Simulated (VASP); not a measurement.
Consider the following.

```
CELL_PARAMETERS angstrom
      0.00000     3.27717     3.27717
      3.27717     0.00000     3.27717
      3.27717     3.27717     0.00000
ATOMIC_POSITIONS crystal
  Sn 0.00000 0.00000 0.00000
  Sn 0.25000 0.25000 0.25000
```

All values below come from vdW-DF-cx, VASP's PBE PAW potentials (set 64) (plane waves; VASP 6.6.1). Numerical set-up: 520 eV cut-off, 10×10×10 Γ-centred mesh, first-order Methfessel-Paxton smearing of 0.10 eV, potentials Sn_d.

Question: Give the energy at these volumes per atom, relative to the lowest: 33.02, 34.08, 35.13, 36.19, 37.24 Å³.

Answer: 18.8, 4.6, 0.0, 3.2, 13.1 meV/atom. A third-order Birch-Murnaghan fit gives B0 = 39.7 GPa and B0′ = 5.0.

Measured: bulk modulus 42.8 GPa at 0 K (computed value off by -7.3 %), as given by Daniel Mejia-Rodriguez et al., Physical Review B (2018), arXiv:1807.09216 [0 K value with the zero-point phonon effect removed]; a 6.477 Å at 0 K (computed value off by +1.2 %), as given by Daniel Mejia-Rodriguez et al., Physical Review B (2018), arXiv:1807.09216 [static lattice: zero-point anharmonic expansion removed].

The compound is Sn in the diamond structure, grey tin, stable below 13 °C. It was relaxed first.
